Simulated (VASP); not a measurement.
# YNiI: a set of VASP runs, part 3 of 5

Several runs on YNiI, each with its own level, job or cell. The cell is invented: other elements were put on sites of a known structure type. It may not be a known or stable phase.

VASP 6.6.1, plane waves and PAW; the level of theory is named at each step.

So far, pressure (GPa): step 2 (rough relaxation of the start cell) -0.0751; step 3 (second relaxation) -0.147; step 4 (reference run) -0.0516.

### 6. Relaxing cell and atoms (LDA + U, atoms displaced, through ASE)

This step: LDA, DFT+U (Ni d 8 eV, Y d 7 eV), spin-polarised from a ferromagnetic start (one magnetic atom a cell); plane waves and PAW (Y_sv, Ni, I); invented cell (VASP 6.6.1).

Properties are meant for the cell that this level of theory prefers, so cell and atoms are relaxed first (ISIF = 3) until forces and stress are small; EDIFFG sets the threshold. LDA, the lowest rung, knows the local density alone.

File run.py:

```python
import numpy as np
from ase.calculators.vasp import Vasp
from ase.io import read

atoms = read('YNiI.cif')

calc = Vasp(
    pp='PBE',
    prec='Accurate',
    encut=400,
    ediff=1e-06,
    nelm=100,
    ismear=-1,
    sigma=0.02,
    lreal=False,
    algo='Normal',
    gga='CA',
    nbands=21,
    ispin=2,
    ldau=True,
    ldautype=1,
    ldaul=[2, 2, -1],
    ldauu=[7.0, 8.0, 0.0],
    ldauj=[0.9, 1.0, 0.0],
    ldauprint=1,
    lasph=True,
    lmaxmix=4,
    lorbit=11,
    lwave=False,
    lcharg=False,
    ibrion=2,
    nsw=60,
    isif=3,
    ediffg=-0.01,
    pp_version='54',
    setups={'Y': '_sv', 'Ni': '', 'I': ''},
    kpts=(5, 5, 5),
    gamma=True,
    txt='vasp.out',
    magmom=[0.0, 1.0, 0.0],
)
atoms.calc = calc

print("energy (eV):", round(atoms.get_potential_energy(), 6))
print("Fermi level (eV):", round(calc.get_fermi_level(), 4))
print("forces (eV/A):")
print(np.round(atoms.get_forces(), 4))
print("stress (GPa, Voigt, tension positive):", np.round(atoms.get_stress() * 160.21766, 3))
print("magnetic moment (muB):", round(atoms.get_magnetic_moment(), 3))
print("cell (A, degrees):", np.round(atoms.cell.cellpar(), 4))
print("volume (A^3):", round(atoms.get_volume(), 4))
print("positions:")
print(np.round(atoms.get_scaled_positions(), 5))
```

File YNiI.cif:

```cif
data_YNiI
_cell_length_a 4.36991156
_cell_length_b 4.36991156
_cell_length_c 3.88821434
_cell_angle_alpha 90.00000000
_cell_angle_beta 90.00000000
_cell_angle_gamma 119.99999999
_space_group_name_H-M_alt 'P1'
_space_group_name_Hall 'P 1'
_space_group_IT_number 1
loop_
_space_group_symop_operation_xyz
'x,y,z'
loop_
_atom_site_label
_atom_site_type_symbol
_atom_site_symmetry_multiplicity
_atom_site_Wyckoff_symbol
_atom_site_fract_x
_atom_site_fract_y
_atom_site_fract_z
_atom_site_occupancy
Y1 Y 1 a 0.0025050000 -0.0025190000 -0.0068520000 1
Ni1 Ni 1 a 0.3425690000 0.6699560000 0.4823380000 1
I1 I 1 a 0.7064860000 0.3652740000 0.4943620000 1
```

PAW data sets: Y_sv, Ni and I (PBE family, release 54).

Command:

```
$ export ASE_VASP_COMMAND="mpirun -np 1 vasp_std"
$ python run.py
```

The program printed:

```text
energy (eV): -10.883868
Fermi level (eV): 7.4965
forces (eV/A):
[[-0.0045 -0.0009  0.0001]
 [-0.0009  0.003  -0.002 ]
 [ 0.0053 -0.0021  0.0019]]
stress (GPa, Voigt, tension positive): [-0.004 -0.04  -0.009 -0.022 -0.003 -0.013]
magnetic moment (muB): -0.0
cell (A, degrees): [  3.9594   3.9595   5.1048  90.0357  89.9946 120.0459]
volume (A^3): 69.2739
positions:
[[0.01747 0.01074 0.0433 ]
 [0.35052 0.6774  0.35877]
 [0.68357 0.34457 0.56777]]
```

Elapsed: 29 min, on 1 MPI rank of Intel Xeon 6975P-C (Granite Rapids), shared host; peak memory 0.28 GiB.

ASE turned this into the INCAR:

```
ENCUT = 400.000000
SIGMA = 0.020000
EDIFF = 1.00e-06
EDIFFG = -1.00e-02
ALGO = Normal
GGA = CA
PREC = Accurate
IBRION = 2
ISIF = 3
ISMEAR = -1
ISPIN = 2
LDAUPRINT = 1
LDAUTYPE = 1
LMAXMIX = 4
LORBIT = 11
NBANDS = 21
NELM = 100
NSW = 60
LDAUL = 2 2 -1
MAGMOM = 1*0.0000 1*1.0000 1*0.0000
LDAUU = 7.0 8.0 0.0
LDAUJ = 0.9 1.0 0.0
LASPH = .TRUE.
LCHARG = .FALSE.
LDAU = .TRUE.
LWAVE = .FALSE.
LREAL = .FALSE.
```

The KPOINTS that ASE wrote:

```
KPOINTS created by Atomic Simulation Environment
0
Gamma
5 5 5
0 0 0
```

vasp.out:

```text
[banner, memory and clock lines left out]
running    1 mpi-ranks, on    1 nodes
 distrk:  each k-point on    1 cores,    1 groups
 distr:  one band on    1 cores,    1 groups

 POSCAR found type information on POSCAR Y NiI
 POSCAR found :  3 types and       3 ions
|                                                                             |
|               ----> ADVICE to this user running VASP <----                  |
|                                                                             |
|     You enforced a specific xc type in the INCAR file but a different       |
|     [... a line on the potential file left out ...]
|     I HOPE YOU KNOW WHAT YOU ARE DOING!                                     |
|                                                                             |

 LDA part: xc-table for (Slater(with rela. corr.)+CA(PZ))
 , standard interpolation
 POSCAR, INCAR and KPOINTS ok, starting setup
 FFT: planning ... GRIDC
 FFT: planning ... GRID_SOFT
 FFT: planning ... GRID
 WAVECAR not read
 entering main loop
       N       E                     dE             d eps       ncg     rms          rms(c)
DAV:   1     0.147950497372E+03    0.14795E+03   -0.11119E+04  5292   0.112E+03
DAV:   2    -0.166570562094E+01   -0.14962E+03   -0.14434E+03  5532   0.273E+02
DAV:   3    -0.114176485052E+02   -0.97519E+01   -0.96301E+01  6714   0.745E+01
DAV:   4    -0.117774625766E+02   -0.35981E+00   -0.35815E+00  7744   0.115E+01
DAV:   5    -0.117824187717E+02   -0.49562E-02   -0.49549E-02  6623   0.138E+00    0.260E+01
DAV:   6    -0.110512031184E+02    0.73122E+00   -0.69265E+00  7864   0.352E+01    0.201E+01
DAV:   7    -0.110815580052E+02   -0.30355E-01   -0.12165E+01  6473   0.419E+01    0.134E+01
DAV:   8    -0.104072499473E+02    0.67431E+00   -0.35417E+00  8223   0.263E+01    0.384E+00
DAV:   9    -0.104297438975E+02   -0.22494E-01   -0.29183E-01  6411   0.341E+00    0.291E+00
DAV:  10    -0.104337716206E+02   -0.40277E-02   -0.16677E-02  7355   0.105E+00    0.825E-01
DAV:  11    -0.104334385208E+02    0.33310E-03   -0.55687E-03  7940   0.652E-01    0.317E-01
DAV:  12    -0.104333073848E+02    0.13114E-03   -0.13586E-03  7065   0.386E-01    0.129E-01
DAV:  13    -0.104333642836E+02   -0.56899E-04   -0.59160E-05  7062   0.655E-02    0.472E-02
DAV:  14    -0.104333650348E+02   -0.75121E-06   -0.84309E-06  7527   0.236E-02
   1 F= -.10433365E+02 E0= -.10432571E+02  d E =-.104334E+02  mag=    -0.0001
 curvature:   0.00 expect dE= 0.000E+00 dE for cont linesearch  0.000E+00
 trial: gam= 0.00000 g(F)=  0.667E-01 g(S)=  0.353E-01 ort = 0.000E+00 (trialstep = 0.100E+01)
 search vector abs. value=  0.102E+00
 bond charge predicted
       N       E                     dE             d eps       ncg     rms          rms(c)
DAV:   1    -0.106967535729E+02   -0.26339E+00   -0.90281E+00  5722   0.249E+01    0.415E+00
DAV:   2    -0.108111832133E+02   -0.11443E+00   -0.44465E+00  6372   0.256E+01    0.433E+00
DAV:   3    -0.105312440439E+02    0.27994E+00   -0.16783E+00  6281   0.178E+01    0.141E+00
DAV:   4    -0.105133068271E+02    0.17937E-01   -0.13220E-01  7956   0.199E+00    0.900E-01
DAV:   5    -0.105126146382E+02    0.69219E-03   -0.11383E-02  7139   0.113E+00    0.568E-01
DAV:   6    -0.105131971095E+02   -0.58247E-03   -0.16932E-03  8120   0.296E-01    0.184E-01
DAV:   7    -0.105132021477E+02   -0.50383E-05   -0.16790E-03  7821   0.457E-01    0.838E-02
DAV:   8    -0.105131972771E+02    0.48707E-05   -0.15854E-04  7393   0.146E-01    0.346E-02
DAV:   9    -0.105131984238E+02   -0.11467E-05   -0.12035E-05  7447   0.236E-02    0.102E-02
DAV:  10    -0.105131983750E+02    0.48788E-07   -0.43122E-07  3741   0.588E-03
   2 F= -.10513198E+02 E0= -.10512539E+02  d E =-.798333E-01  mag=     0.0000
[... from here on, the cycles between the ionic steps are left out ...]
   3 F= -.10542577E+02 E0= -.10542105E+02  d E =-.109212E+00  mag=     0.0000
   4 F= -.10566126E+02 E0= -.10564152E+02  d E =-.235497E-01  mag=    -0.0000
   5 F= -.10568853E+02 E0= -.10567132E+02  d E =-.262764E-01  mag=     0.0000
   6 F= -.10590507E+02 E0= -.10589855E+02  d E =-.216542E-01  mag=     0.0000
   7 F= -.10596931E+02 E0= -.10596331E+02  d E =-.280784E-01  mag=    -0.0000
   8 F= -.10597027E+02 E0= -.10596376E+02  d E =-.281744E-01  mag=     0.0000
   9 F= -.10598651E+02 E0= -.10598131E+02  d E =-.162395E-02  mag=     0.0000
  10 F= -.10599163E+02 E0= -.10598602E+02  d E =-.213593E-02  mag=    -0.0000
  11 F= -.10599270E+02 E0= -.10598634E+02  d E =-.106962E-03  mag=     0.0000
  12 F= -.10599318E+02 E0= -.10598716E+02  d E =-.154183E-03  mag=    -0.0000
  13 F= -.10599313E+02 E0= -.10598721E+02  d E =-.149307E-03  mag=    -0.0000
  14 F= -.10599315E+02 E0= -.10598718E+02  d E =-.151681E-03  mag=    -0.0000
  15 F= -.10599317E+02 E0= -.10598717E+02  d E =-.153829E-03  mag=    -0.0000
  16 F= -.10599318E+02 E0= -.10598716E+02  d E =-.154299E-03  mag=    -0.0000
  17 F= -.10599395E+02 E0= -.10598795E+02  d E =-.777250E-04  mag=    -0.0000
  18 F= -.10599437E+02 E0= -.10598837E+02  d E =-.119757E-03  mag=     0.0000
  19 F= -.10599485E+02 E0= -.10598892E+02  d E =-.479378E-04  mag=     0.0000
  20 F= -.10599609E+02 E0= -.10599033E+02  d E =-.171454E-03  mag=    -0.0000
  21 F= -.10599771E+02 E0= -.10599214E+02  d E =-.333478E-03  mag=    -0.0000
  22 F= -.10599745E+02 E0= -.10599184E+02  d E =-.307598E-03  mag=     0.0000
  23 F= -.10599811E+02 E0= -.10599256E+02  d E =-.373474E-03  mag=     0.0000
  24 F= -.10599823E+02 E0= -.10599268E+02  d E =-.124303E-04  mag=    -0.0000
  25 F= -.10599861E+02 E0= -.10599302E+02  d E =-.501671E-04  mag=    -0.0000
  26 F= -.10599939E+02 E0= -.10599373E+02  d E =-.127686E-03  mag=    -0.0000
  27 F= -.10600103E+02 E0= -.10599526E+02  d E =-.291955E-03  mag=     0.0000
  28 F= -.10600476E+02 E0= -.10599896E+02  d E =-.664866E-03  mag=    -0.0000
  29 F= -.10601426E+02 E0= -.10600904E+02  d E =-.161505E-02  mag=    -0.0000
  30 F= -.10604166E+02 E0= -.10603658E+02  d E =-.435471E-02  mag=     0.0000
  31 F= -.10617734E+02 E0= -.10616864E+02  d E =-.179233E-01  mag=    -0.0000
  32 F= -.10688412E+02 E0= -.10688125E+02  d E =-.886014E-01  mag=    -0.0000
  33 F= -.10595489E+02 E0= -.10595302E+02  d E =0.432193E-02  mag=     0.0000
  34 F= -.10719833E+02 E0= -.10719299E+02  d E =-.120022E+00  mag=    -0.0000
  35 F= -.10719725E+02 E0= -.10719323E+02  d E =-.119914E+00  mag=     0.0000
  36 F= -.10724550E+02 E0= -.10724164E+02  d E =-.124740E+00  mag=    -0.0000
  37 F= -.10724160E+02 E0= -.10723774E+02  d E =-.124349E+00  mag=     0.0000
  38 F= -.10796036E+02 E0= -.10795658E+02  d E =-.718766E-01  mag=    -0.0000
  39 F= -.10800188E+02 E0= -.10799820E+02  d E =-.760287E-01  mag=    -0.0000
  40 F= -.10826686E+02 E0= -.10826303E+02  d E =-.264982E-01  mag=    -0.0000
  41 F= -.10831698E+02 E0= -.10831429E+02  d E =-.315095E-01  mag=    -0.0000
  42 F= -.10851950E+02 E0= -.10851645E+02  d E =-.202522E-01  mag=    -0.0000
  43 F= -.10870988E+02 E0= -.10870985E+02  d E =-.392908E-01  mag=    -0.0000
  44 F= -.10876144E+02 E0= -.10876140E+02  d E =-.515505E-02  mag=    -0.0000
  45 F= -.10877463E+02 E0= -.10877459E+02  d E =-.647410E-02  mag=    -0.0000
  46 F= -.10880812E+02 E0= -.10880810E+02  d E =-.334966E-02  mag=     0.0000
  47 F= -.10881365E+02 E0= -.10881363E+02  d E =-.390249E-02  mag=    -0.0000
  48 F= -.10883185E+02 E0= -.10883184E+02  d E =-.181983E-02  mag=     0.0000
  49 F= -.10883408E+02 E0= -.10883407E+02  d E =-.204272E-02  mag=    -0.0000
  50 F= -.10883468E+02 E0= -.10883468E+02  d E =-.210327E-02  mag=     0.0000
  51 F= -.10883467E+02 E0= -.10883467E+02  d E =-.210229E-02  mag=     0.0000
  52 F= -.10883797E+02 E0= -.10883797E+02  d E =-.329726E-03  mag=     0.0000
  53 F= -.10883835E+02 E0= -.10883834E+02  d E =-.367280E-03  mag=     0.0000
  54 F= -.10883739E+02 E0= -.10883738E+02  d E =-.271284E-03  mag=    -0.0000
  55 F= -.10883829E+02 E0= -.10883829E+02  d E =-.361833E-03  mag=     0.0000
  56 F= -.10883835E+02 E0= -.10883835E+02  d E =-.367737E-03  mag=     0.0000
  57 F= -.10883835E+02 E0= -.10883835E+02  d E =-.368159E-03  mag=    -0.0000
  58 F= -.10883863E+02 E0= -.10883863E+02  d E =-.274766E-04  mag=     0.0000
  59 F= -.10883871E+02 E0= -.10883871E+02  d E =-.357353E-04  mag=     0.0000
 curvature:  -0.65 expect dE=-0.297E-04 dE for cont linesearch -0.624E-05
 ZBRENT: interpolating
 opt :   0.6509  next Energy=   -10.883876 (dE=-0.400E-04)
 bond charge predicted
       N       E                     dE             d eps       ncg     rms          rms(c)
DAV:   1    -0.108839149712E+02   -0.44173E-04   -0.10535E-03  6054   0.300E-01    0.681E-02
DAV:   2    -0.108839452236E+02   -0.30252E-04   -0.11411E-03  6202   0.396E-01    0.761E-02
DAV:   3    -0.108838717746E+02    0.73449E-04   -0.53514E-04  6042   0.282E-01    0.173E-02
DAV:   4    -0.108838682519E+02    0.35226E-05   -0.30284E-05  8254   0.384E-02    0.115E-02
DAV:   5    -0.108838684384E+02   -0.18645E-06   -0.88398E-07  4312   0.618E-03
  60 F= -.10883868E+02 E0= -.10883868E+02  d E =-.329556E-04  mag=     0.0000
 curvature:  -0.45 expect dE=-0.557E-05 dE for cont linesearch -0.361E-07
 trial: gam= 0.14959 g(F)=  0.341E-05 g(S)=  0.907E-05 ort = 0.295E-05 (trialstep = 0.122E+01)
 search vector abs. value=  0.158E-04
 reached required accuracy - stopping structural energy minimisation
```

From OUTCAR (step 6):

```text
   k-points           NKPTS =     63   k-points in BZ     NKDIM =     63   number of bands    NBANDS=     21

   NELECT =      28.0000    total number of electrons

atom =   1  type =  1  l = 2

 onsite density matrix

spin component  1

  0.0706  0.0000  0.0000 -0.0339  0.0001
  0.0000  0.0633  0.0001 -0.0000 -0.0340
  0.0000  0.0001  0.0483 -0.0000 -0.0000
 -0.0339 -0.0000 -0.0000  0.0631 -0.0000
  0.0001 -0.0340 -0.0000 -0.0000  0.0707

spin component  2

 occupancies and eigenvectors

  o =  0.0327  v =  0.0000  0.0000  0.0000  0.0000  0.0000  0.4690 -0.5294  0.0037  0.5230 -0.4756      0.0000  0.0000  0.0000  0.0000  0.0000  0.0000  0.0000  0.0000  0.0000  0.0000
  o =  0.0327  v =  0.4690 -0.5294  0.0037  0.5230 -0.4756  0.0000  0.0000  0.0000  0.0000  0.0000      0.0000  0.0000  0.0000  0.0000  0.0000  0.0000  0.0000  0.0000  0.0000  0.0000
  o =  0.0328  v =  0.0000  0.0000  0.0000  0.0000  0.0000 -0.4742 -0.5230  0.0017 -0.5307 -0.4690      0.0000  0.0000  0.0000  0.0000  0.0000  0.0000  0.0000  0.0000  0.0000  0.0000
  o =  0.0328  v = -0.4742 -0.5230  0.0017 -0.5307 -0.4690  0.0000  0.0000  0.0000  0.0000  0.0000      0.0000  0.0000  0.0000  0.0000  0.0000  0.0000  0.0000  0.0000  0.0000  0.0000
  o =  0.0483  v =  0.0016 -0.0019 -1.0000  0.0004 -0.0037  0.0000  0.0000  0.0000  0.0000  0.0000      0.0000  0.0000  0.0000  0.0000  0.0000  0.0000  0.0000  0.0000  0.0000  0.0000
  o =  0.0483  v =  0.0000  0.0000  0.0000  0.0000  0.0000  0.0016 -0.0019 -1.0000  0.0004 -0.0037      0.0000  0.0000  0.0000  0.0000  0.0000  0.0000  0.0000  0.0000  0.0000  0.0000
  o =  0.1010  v =  0.0000  0.0000  0.0000  0.0000  0.0000 -0.7243 -0.1570 -0.0012  0.6485  0.1736      0.0000  0.0000  0.0000  0.0000  0.0000  0.0000  0.0000  0.0000  0.0000  0.0000
  o =  0.1010  v = -0.7243 -0.1570 -0.0012  0.6485  0.1736  0.0000  0.0000  0.0000  0.0000  0.0000      0.0000  0.0000  0.0000  0.0000  0.0000  0.0000  0.0000  0.0000  0.0000  0.0000
  o =  0.1012  v =  0.1747 -0.6492 -0.0013 -0.1558  0.7237  0.0000  0.0000  0.0000  0.0000  0.0000      0.0000  0.0000  0.0000  0.0000  0.0000  0.0000  0.0000  0.0000  0.0000  0.0000
  o =  0.1012  v =  0.0000  0.0000  0.0000  0.0000  0.0000  0.1747 -0.6492 -0.0013 -0.1558  0.7237      0.0000  0.0000  0.0000  0.0000  0.0000  0.0000  0.0000  0.0000  0.0000  0.0000

atom =   2  type =  2  l = 2

 onsite density matrix

spin component  1

  0.9091  0.0000 -0.0000  0.0016 -0.0000
  0.0000  0.8965  0.0000  0.0001  0.0015
 -0.0000  0.0000  0.9037  0.0000 -0.0000
  0.0016  0.0001  0.0000  0.8963  0.0000
 -0.0000  0.0015 -0.0000  0.0000  0.9091

spin component  2

 occupancies and eigenvectors

  o =  0.8961  v =  0.0000  0.0000  0.0000  0.0000  0.0000  0.1124  0.3385  0.0043 -0.9334 -0.0398      0.0000  0.0000  0.0000  0.0000  0.0000  0.0000  0.0000  0.0000  0.0000  0.0000
  o =  0.8961  v =  0.1124  0.3385  0.0043 -0.9334 -0.0398  0.0000  0.0000  0.0000  0.0000  0.0000      0.0000  0.0000  0.0000  0.0000  0.0000  0.0000  0.0000  0.0000  0.0000  0.0000
  o =  0.8963  v =  0.0000  0.0000  0.0000  0.0000  0.0000 -0.0415  0.9334 -0.0022  0.3382 -0.1121      0.0000  0.0000  0.0000  0.0000  0.0000  0.0000  0.0000  0.0000  0.0000  0.0000
  o =  0.8963  v = -0.0415  0.9334 -0.0022  0.3382 -0.1121  0.0000  0.0000  0.0000  0.0000  0.0000      0.0000  0.0000  0.0000  0.0000  0.0000  0.0000  0.0000  0.0000  0.0000  0.0000
  o =  0.9037  v =  0.0000  0.0000  0.0000  0.0000  0.0000 -0.0046 -0.0007 -1.0000 -0.0054 -0.0011      0.0000  0.0000  0.0000  0.0000  0.0000  0.0000  0.0000  0.0000  0.0000  0.0000
  o =  0.9037  v = -0.0046 -0.0007 -1.0000 -0.0054 -0.0011  0.0000  0.0000  0.0000  0.0000  0.0000      0.0000  0.0000  0.0000  0.0000  0.0000  0.0000  0.0000  0.0000  0.0000  0.0000
  o =  0.9093  v =  0.0000  0.0000  0.0000  0.0000  0.0000  0.2844  0.1141 -0.0027  0.0351  0.9512      0.0000  0.0000  0.0000  0.0000  0.0000  0.0000  0.0000  0.0000  0.0000  0.0000
  o =  0.9093  v =  0.2844  0.1141 -0.0027  0.0351  0.9512  0.0000  0.0000  0.0000  0.0000  0.0000      0.0000  0.0000  0.0000  0.0000  0.0000  0.0000  0.0000  0.0000  0.0000  0.0000
  o =  0.9093  v =  0.0000  0.0000  0.0000  0.0000  0.0000 -0.9512  0.0334  0.0047 -0.1145  0.2846      0.0000  0.0000  0.0000  0.0000  0.0000  0.0000  0.0000  0.0000  0.0000  0.0000
  o =  0.9093  v = -0.9512  0.0334  0.0047 -0.1145  0.2847  0.0000  0.0000  0.0000  0.0000  0.0000      0.0000  0.0000  0.0000  0.0000  0.0000  0.0000  0.0000  0.0000  0.0000  0.0000

 E-fermi :   7.4965

 spin component 1
 k-point     1 :       0.0000    0.0000    0.0000
  band No.  band energies     occupation
    ...
     10       4.3551      1.00000
     11       4.3580      1.00000
     12       5.2174      1.00000
     13       5.7363      1.00000
     14       5.7380      1.00000
     15       7.7424      0.00000
     16       9.6146      0.00000
     17       9.6156      0.00000
     18      10.6636      0.00000
     19      10.6649      0.00000
    ...

 k-point     2 :       0.2000   -0.0000    0.0000
  band No.  band energies     occupation
    ...
     10       4.3530      1.00000
     11       4.5076      1.00000
     12       5.1352      1.00000
     13       5.5273      1.00000
     14       5.5501      1.00000
     15       8.2867      0.00000
     16       9.4386      0.00000
     17       9.8223      0.00000
     18       9.8710      0.00000
     19      10.3695      0.00000
    ...

  Total        0.0017148      0.0174412      0.0040042      0.0055660      0.0093350      0.0014982
  in kB        0.0396596      0.4033828      0.0926089      0.1287310      0.2159021      0.0346512
  external PRESSURE =       0.1785504 kB  Pullay stress =       0.0000000 kB

 POSITION                                       TOTAL-FORCE (eV/Angst)
 -----------------------------------------------------------------------------------
      0.04776      0.03674      0.22107        -0.004464     -0.000875      0.000125
      0.04496      2.32138      1.83037        -0.000865      0.002955     -0.002021
      2.02214      1.17938      2.89929         0.005329     -0.002080      0.001896
 -----------------------------------------------------------------------------------
    total drift:                               -0.000261      0.000423      0.001009

  FREE ENERGIE OF THE ION-ELECTRON SYSTEM (eV)
  ---------------------------------------------------
  free  energy   TOTEN  =       -10.8838684384 eV

  energy  without entropy=      -10.8838678444  energy(sigma->0) =      -10.88386814

 magnetization (x)
# of ion       s       p       d       f       tot
--------------------------------------------------
    1       -0.000   0.000  -0.000   0.000  -0.000
    2        0.000   0.000   0.000   0.000   0.000
    3        0.000   0.000   0.000   0.000   0.000
--------------------------------------------------
tot         -0.000   0.000  -0.000   0.000  -0.000

[... 3 parts as in an earlier step ...]

[... 14 further parts left out ...]
```

The PAW data sets were made with PBE, though LDA sets exist; this is a small mismatch.

[end of part 3 of 5]

[Lines on the potential files, build, host, timing and source positions are cut from VASP's logs without a mark.]

[Logs are printed without paths, hosts, clocks, repeated set-up lines and the standing remarks that a program may print on its own settings, such as how far it seeks lower states.]

[Hosts, paths, dates, database ids (printed as entryN), source tags and the programs' standing remarks are cut or masked in the printed files.]

[A measured line is paired with the nearest computed mode of its activity, which favours agreement.]

[In band tables of VASP the shares of atoms and orbitals are scaled to a sum of 1 inside the atoms' spheres.]
